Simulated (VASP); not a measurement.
# NbB2 (P6/mmm) in VASP: further runs

Runs on NbB2. Level: PBEsol. Tasks: relaxation of shape and atoms at fixed volume, single point.

All numbers are computed with VASP 6.6.1; they aren't measurements. Logs are shortened: lines on timing, memory, paths and dates and some standing lists are left out, and cuts for length are marked.

## Step 1: The cell of the first run

Symmetry: P6/mmm, No. 191, hexagonal system. Conventional cell: a = 3.066 Å, b = 3.066 Å, c = 3.253 Å, α = 90.00°, β = 90.00°, γ = 120.00°. Nb (site symmetry 6/mmm) has 12 B at 2.40 Å and 6 Nb at 3.07 Å within 3.2 Å. B (site symmetry -6m2) has 3 B at 1.77 Å within 2.4 Å.

## Step 2: Relaxation of shape and atoms at fixed volume, PBEsol (volume scaled by 0.97)

The input, INCAR:

```
  PREC = Accurate
  ENCUT = 600
  EDIFF = 1E-6
  ISMEAR = 0
  SIGMA = 0.1
  LREAL = False
  LASPH = True
  NELM = 100
  ALGO = Normal
  ISIF = 4
  LWAVE = False
  LCHARG = False
  GGA = PS
  IBRION = 2
  NSW = 50
  EDIFFG = -0.01
```

The input, KPOINTS:

```
regular mesh
0
Gamma
  18 18 12
```

The input, POSCAR:

```
NbB2
1.0
    3.0655107492      0.0000000000      0.0000000000
   -1.5327553746      2.6548101844      0.0000000000
    0.0000000000      0.0000000000      3.2530112012
Nb B
1 2
Direct
    0.0000000000      0.0000000000      0.0000000000
    0.3333333333      0.6666666667      0.5000000000
    0.6666666667      0.3333333333      0.5000000000
```

Potentials or basis: VASP PAW PBE potentials, release 64 (Nb_sv, B).

On the command line:

```sh
cat potpaw_PBE.64/Nb_sv/POTCAR potpaw_PBE.64/B/POTCAR > POTCAR
mpirun -np 1 vasp_std > vasp.out
```

OUTCAR:

```text
PREC = Accurate
   ENCUT = 600
   EDIFF = 1E-6
   ISMEAR = 0
   LREAL = False
   LASPH = True
   NELM = 100
   ISIF = 4
   GGA = PS
   IBRION = 2
   NSW = 50
   EDIFFG = -0.01

 ion  position               nearest neighbor table
   1  0.000  0.000  0.000-   2 2.40   3 2.40   2 2.40   3 2.40   3 2.40   3 2.40   2 2.40   2 2.40
                             3 2.40   3 2.40   2 2.40   2 2.40
   2  0.333  0.667  0.500-   3 1.77   3 1.77   3 1.77   1 2.40   1 2.40   1 2.40   1 2.40   1 2.40
                             1 2.40
   3  0.667  0.333  0.500-   2 1.77   2 1.77   2 1.77   1 2.40   1 2.40   1 2.40   1 2.40   1 2.40
                             1 2.40

  LATTYP: Found a hexagonal cell.
 ALAT       =     3.0655107492
 C/A-ratio  =     1.0611645065

  Lattice vectors:

 A1 = (   3.0655107492,   0.0000000000,   0.0000000000)
 A2 = (  -1.5327553746,   2.6548101844,   0.0000000000)
 A3 = (   0.0000000000,   0.0000000000,   3.2530112012)

Analysis of symmetry for initial positions (statically):
=====================================================================
 Subroutine PRICEL returns:
 Original cell was already a primitive cell.

 Routine SETGRP: Setting up the symmetry group for a
 hexagonal supercell.

 Subroutine GETGRP returns: Found 24 space group operations
 (whereof 24 operations were pure point group operations)
 out of a pool of 24 trial point group operations.

The static configuration has the point symmetry D_6h.

Analysis of symmetry for dynamics (positions and initial velocities):
=====================================================================
 Subroutine PRICEL returns:
 Original cell was already a primitive cell.

 Routine SETGRP: Setting up the symmetry group for a
 hexagonal supercell.

 Subroutine GETGRP returns: Found 24 space group operations
 (whereof 24 operations were pure point group operations)
 out of a pool of 24 trial point group operations.

The dynamic configuration has the point symmetry D_6h.

 Subroutine INISYM returns: Found 24 space group operations
 (whereof 24 operations are pure point group operations),
 and found     1 'primitive' translations

----------------------------------------------------------------------------------------

                                     Primitive cell

  volume of cell :      26.4741

  direct lattice vectors                    reciprocal lattice vectors
     3.065510749  0.000000000  0.000000000     0.326209915  0.188337382  0.000000000
[... 154 lines left out ...]
     3.065510749  0.000000000  0.000000000     0.326209915  0.188337382  0.000000000
    -1.532755375  2.654810184  0.000000000     0.000000000  0.376674764  0.000000000
     0.000000000  0.000000000  3.253011201     0.000000000  0.000000000  0.307407487

 POSITION                                       TOTAL-FORCE (eV/Angst)
 -----------------------------------------------------------------------------------
      0.00000      0.00000      0.00000         0.000000      0.000000      0.000000
     -0.00000      1.76987      1.62651        -0.000000      0.000000      0.000000
      1.53276      0.88494      1.62651         0.000000     -0.000000      0.000000
 -----------------------------------------------------------------------------------
    total drift:                               -0.000000      0.000000     -0.000000

  FREE ENERGIE OF THE ION-ELECTRON SYSTEM (eV)
  ---------------------------------------------------
  free  energy   TOTEN  =       -27.3856363531 eV

  energy  without entropy=      -27.3808255101  energy(sigma->0) =      -27.38323093

--------------------------------------- Ionic step        2  -------------------------------------------

 number of electron      19.0000001 magnetization

 Free energy of the ion-electron system (eV)
  ---------------------------------------------------
  ext. energy  EPLUGINS =         0.00000000
  ---------------------------------------------------
  free energy    TOTEN  =       -27.38584939 eV

  energy without entropy =      -27.38108338  energy(sigma->0) =      -27.38346638

 E-fermi :  13.0984     XC(G=0): -13.3909

 val. band max:       13.0976840811   @ k =   0.3333   0.3333   0.0000
 cond. band min:      13.1060649922   @ k =   0.1667   0.1111   0.4167
 fundamental gap:      0.0083809110
 Fermi energy:        13.0984471514

 k-point     1 :       0.0000    0.0000    0.0000
  band No.  band energies     occupation
      1     -42.5273      2.00000
      2     -18.7485      2.00000
      3     -18.2693      2.00000
      4     -18.2693      2.00000
      5      -1.4810      2.00000
      6       8.4911      2.00000
      7       8.4911      2.00000
      8       8.5661      2.00000
      9       9.9671      2.00000
     10      14.4168      0.00000
     11      14.4168      0.00000
     12      16.4665      0.00000
     13      16.4665      0.00000
[... 354 lines left out ...]
  band No.  band energies     occupation
      1     -42.4234      2.00000
      2     -19.0641      2.00000
      3     -18.5999      2.00000
      4     -18.5238      2.00000
      5       2.0471      2.00000
      6       3.7034      2.00000
      7       7.1300      2.00000
      8       7.9071      2.00000
      9       9.9758      2.00000
     10      12.0542      2.00000
     11      14.6591      0.00000
     12      16.1923      0.00000
     13      16.6703      0.00000

 [... further k-points ...]
[... 5 lines left out ...]
  --------------------------------------------------------------------------------------
  -------------------------------------------------------------------------------------
  Total        1.5863349      1.5863349      1.5600655     -0.0000000      0.0000000      0.0000000
  in kB       96.0027316     96.0027316     94.4129422     -0.0000000      0.0000000      0.0000000
  external PRESSURE =      95.4728018 kB  Pullay stress =       0.0000000 kB

 VOLUME and BASIS-vectors are now :
 -----------------------------------------------------------------------------
  energy-cutoff  :      600.00
  volume of cell :       26.47
      direct lattice vectors                 reciprocal lattice vectors
     3.068607563  0.000000000  0.000000000     0.325880706  0.188147314  0.000000000
    -1.534303781  2.657492104  0.000000000    -0.000000000  0.376294627  0.000000000
    -0.000000000 -0.000000000  3.246448690    -0.000000000 -0.000000000  0.308028894

 POSITION                                       TOTAL-FORCE (eV/Angst)
 -----------------------------------------------------------------------------------
      0.00000      0.00000      0.00000         0.000000      0.000000      0.000000
     -0.00000      1.77166      1.62322        -0.000000      0.000000     -0.000000
      1.53430      0.88583      1.62322        -0.000000     -0.000000      0.000000
 -----------------------------------------------------------------------------------
    total drift:                               -0.000000      0.000000     -0.000000

  FREE ENERGIE OF THE ION-ELECTRON SYSTEM (eV)
  ---------------------------------------------------
  free  energy   TOTEN  =       -27.3858493864 eV

  energy  without entropy=      -27.3810833806  energy(sigma->0) =      -27.38346638

 reached required accuracy - stopping structural energy minimisation
```

OSZICAR:

```text
N       E                     dE             d eps       ncg     rms          rms(c)
DAV:   1     0.167638660243E+03    0.16764E+03   -0.11006E+04  6734   0.161E+03
DAV:   2    -0.193986939886E+02   -0.18704E+03   -0.18197E+03  7589   0.523E+02
DAV:   3    -0.301446765823E+02   -0.10746E+02   -0.10383E+02 10411   0.978E+01
DAV:   4    -0.306392402857E+02   -0.49456E+00   -0.49161E+00 10076   0.208E+01
[... 11 lines left out ...]
DAV:   1    -0.273863700323E+02   -0.73390E-03   -0.34448E-02  7084   0.219E+00    0.137E-01
DAV:   2    -0.273859867133E+02    0.38332E-03   -0.15165E-03  8609   0.393E-01    0.718E-02
DAV:   3    -0.273858500013E+02    0.13671E-03   -0.47684E-04  9398   0.206E-01    0.910E-03
DAV:   4    -0.273858496414E+02    0.35991E-06   -0.16030E-05  8409   0.417E-02    0.562E-03
DAV:   5    -0.273858493864E+02    0.25496E-06   -0.84704E-07  5575   0.107E-02
   2 F= -.27385849E+02 E0= -.27383466E+02  d E =-.213033E-03
```

It took 81 s on 1 thread of Intel Xeon Platinum 8488C (Sapphire Rapids), shared host; peak memory 0.24 GiB.

Results:

* Free energy: -27.3858 eV
* Energy gained by relaxing: 0.1 meV/atom
* Ionic steps: 2
* Pressure after relaxing: 9.5 GPa

The path:
| step | energy change (eV) | largest force (eV/Å) | pressure (GPa) | volume (Å³) |
| --- | --- | --- | --- | --- |
| 1 | 0.0000 | 0.0000 | 9.61 | 26.47 |
| 2 | -0.0002 | 0.0000 | 9.55 | 26.47 |

Final structure:
```xyz
3
Lattice="3.0686 0.0000 0.0000 -1.5343 2.6575 0.0000 0.0000 0.0000 3.2464" Properties=species:S:1:pos:R:3 pbc="T T T"
Nb    0.0000    0.0000    0.0000
B     0.0000    1.7717    1.6232
B     1.5343    0.8858    1.6232
```

Caveat: the cell differs from its parent crystal (volume scaled by 0.97); the PAW data sets were made with another functional, which shifts forces and pressure a little.

## Step 3: Single point, PBEsol

This run uses another cell than the first one, of 9.10 Å³/atom, 1.031 times its volume.

The input, INCAR:

```
ALGO     = Normal         # electronic algorithm
EDIFF    = 1E-7           # SCF threshold, eV
ENCUT    = 520            # plane-wave cutoff, eV
GGA      = PS             # functional
ISIF     = 2              # what is computed and relaxed
ISMEAR   = 0              # smearing method
LASPH    = T              # aspherical terms in the spheres
LCHARG   = F              # write CHGCAR
LREAL    = F              # projectors in reciprocal space
LWAVE    = F              # write WAVECAR
NBANDS   = 16             # bands
NELM     = 60             # most SCF steps
PREC     = Accurate       # precision mode
SIGMA    = 0.1            # smearing width, eV
```

The input, KPOINTS:

```
k-points
0
Gamma
  18 18 12
```

The input, POSCAR:

```
NbB2
1.0
    3.0967936317      0.0000000000      0.0000000000
   -1.5483968158      2.6819019553      0.0000000000
    0.0000000000      0.0000000000      3.2862074860
Nb B
1 2
Direct
    0.0000000000      0.0000000000      0.0000000000
    0.3333333333      0.6666666667      0.5000000000
    0.6666666667      0.3333333333      0.5000000000
```

Potentials or basis: VASP PAW PBE potentials, release 64 (Nb_sv, B).

On the command line:

```sh
cat potpaw_PBE.64/Nb_sv/POTCAR potpaw_PBE.64/B/POTCAR > POTCAR
mpirun -np 1 vasp_std > vasp.out
```

It took 28 s on 1 thread of Intel Xeon 6975P-C (Granite Rapids), shared host; peak memory 0.22 GiB.

It converged, with:

```yaml
Free_energy: -27.4079 eV
Pressure: -0.2 GPa
```

Stress tensor (GPa, compression positive):
```
-0.09  0.00  0.00
 0.00 -0.09  0.00
 0.00  0.00 -0.36
```

Levels at points of the mesh, in eV from the Fermi level:
| k point | band 5 | band 6 | band 7 | band 8 | band 9 | band 10 | band 11 | band 12 | band 13 | band 14 |
| --- | --- | --- | --- | --- | --- | --- | --- | --- | --- | --- |
| (0.00, 0.00, 0.00) | -14.38 | -4.45 | -4.45 | -4.38 | -3.12 | 1.25 | 1.25 | 3.22 | 3.22 | 4.22 |
| (0.50, 0.00, 0.00) | -10.64 | -9.85 | -5.25 | -4.57 | -4.31 | 0.32 | 1.75 | 2.54 | 3.18 | 6.02 |
| (0.00, 0.00, 0.50) | -11.96 | -8.71 | -2.04 | -2.04 | -1.90 | -1.90 | -1.22 | -1.22 | 0.76 | 4.16 |
| (0.50, 0.00, 0.50) | -11.44 | -8.20 | -6.38 | -5.92 | -3.47 | 2.24 | 2.94 | 3.54 | 5.15 | 5.25 |

Caveat: the PAW data sets were made with another functional, which shifts forces and pressure a little.

## Step 4: Relaxation of shape and atoms at fixed volume, PBEsol (volume scaled by 0.97)

The input, INCAR:

```
  PREC = Accurate
  ENCUT = 600
  EDIFF = 1E-6
  ISMEAR = 0
  SIGMA = 0.1
  LREAL = False
  LASPH = True
  NELM = 100
  ALGO = Normal
  ISIF = 4
  LWAVE = False
  LCHARG = False
  GGA = PS
  IBRION = 2
  NSW = 50
  EDIFFG = -0.01
```

The input, KPOINTS:

```
regular mesh
0
Gamma
  18 18 12
```

The input, POSCAR:

```
NbB2
1.0
    3.0655107490      0.0000000000      0.0000000000
   -1.5327553745      2.6548101842      0.0000000000
    0.0000000000      0.0000000000      3.2530112013
Nb B
1 2
Direct
    0.0000000000      0.0000000000      0.0000000000
    0.3333333333      0.6666666667      0.5000000000
    0.6666666667      0.3333333333      0.5000000000
```

Potentials or basis: VASP PAW PBE potentials, release 64 (Nb_sv, B).

On the command line:

```sh
cat potpaw_PBE.64/Nb_sv/POTCAR potpaw_PBE.64/B/POTCAR > POTCAR
mpirun -np 1 vasp_std > vasp.out
```

OUTCAR:

```text
PREC = Accurate
   ENCUT = 600
   EDIFF = 1E-6
   ISMEAR = 0
   LREAL = False
   LASPH = True
   NELM = 100
   ISIF = 4
   GGA = PS
   IBRION = 2
   NSW = 50
   EDIFFG = -0.01

 ion  position               nearest neighbor table
   1  0.000  0.000  0.000-   2 2.40   3 2.40   2 2.40   3 2.40   2 2.40   2 2.40   3 2.40   3 2.40
                             3 2.40   3 2.40   2 2.40   2 2.40
   2  0.333  0.667  0.500-   3 1.77   3 1.77   3 1.77   1 2.40   1 2.40   1 2.40   1 2.40   1 2.40
                             1 2.40
   3  0.667  0.333  0.500-   2 1.77   2 1.77   2 1.77   1 2.40   1 2.40   1 2.40   1 2.40   1 2.40
                             1 2.40

[... 632 lines left out ...]
  -------------------------------------------------------------------------------------
  Total        1.5863349      1.5863349      1.5600655      0.0000000     -0.0000000      0.0000000
  in kB       96.0027318     96.0027318     94.4129427      0.0000000     -0.0000000      0.0000000
  external PRESSURE =      95.4728021 kB  Pullay stress =       0.0000000 kB

 VOLUME and BASIS-vectors are now :
 -----------------------------------------------------------------------------
  energy-cutoff  :      600.00
  volume of cell :       26.47
      direct lattice vectors                 reciprocal lattice vectors
     3.068607563  0.000000000  0.000000000     0.325880706  0.188147314  0.000000000
    -1.534303781  2.657492103 -0.000000000     0.000000000  0.376294627  0.000000000
     0.000000000 -0.000000000  3.246448690     0.000000000  0.000000000  0.308028894

 POSITION                                       TOTAL-FORCE (eV/Angst)
 -----------------------------------------------------------------------------------
      0.00000     -0.00000      3.24645         0.000000     -0.000000     -0.000000
     -0.00000      1.77166      1.62322        -0.000000     -0.000000      0.000000
      1.53430      0.88583      1.62322        -0.000000      0.000000     -0.000000
 -----------------------------------------------------------------------------------
    total drift:                               -0.000000      0.000000      0.000000

  FREE ENERGIE OF THE ION-ELECTRON SYSTEM (eV)
  ---------------------------------------------------
  free  energy   TOTEN  =       -27.3858493863 eV

  energy  without entropy=      -27.3810833806  energy(sigma->0) =      -27.38346638

 reached required accuracy - stopping structural energy minimisation
```

Run time: 62 s. Hardware: 1 thread of Intel Xeon 6975P-C (Granite Rapids), shared host; peak memory 0.24 GiB.

What came out:

```yaml
Free_energy: -27.3858 eV
Energy_gained_by_relaxing: 0.1 meV/atom
Ionic_steps: 2
Pressure_after_relaxing: 9.5 GPa
```

Step by step:
```tsv
step	energy change (eV)	largest force (eV/Å)	pressure (GPa)	volume (Å³)
1	0.0000	0.0000	9.61	26.47
2	-0.0002	0.0000	9.55	26.47
```

Final structure:
```yaml
crystal:
  lattice:
    - [3.06861, 0.00000, 0.00000]
    - [-1.53430, 2.65749, 0.00000]
    - [0.00000, 0.00000, 3.24645]
  atoms:
    - { symbol: Nb, position: [0.00000, 0.00000, 0.00000] }
    - { symbol: B, position: [0.33333, 0.66667, 0.50000] }
    - { symbol: B, position: [0.66667, 0.33333, 0.50000] }
```

Levels at points of the mesh, in eV from the Fermi level:
```csv
k point,band 7,band 8,band 9,band 10,band 11,band 12
"(0.00, 0.00, 0.00)",-4.61,-4.53,-3.13,1.32,1.32,3.37
"(0.50, 0.00, 0.00)",-5.39,-4.74,-4.41,0.34,1.77,2.64
"(0.00, 0.00, 0.50)",-2.12,-2.12,-1.99,-1.99,-1.28,-1.28
"(0.50, 0.00, 0.50)",-6.58,-6.10,-3.47,2.38,3.06,3.65
```

Caveat: the cell differs from its parent crystal (volume scaled by 0.97); the PAW data sets were made with another functional, which shifts forces and pressure a little.
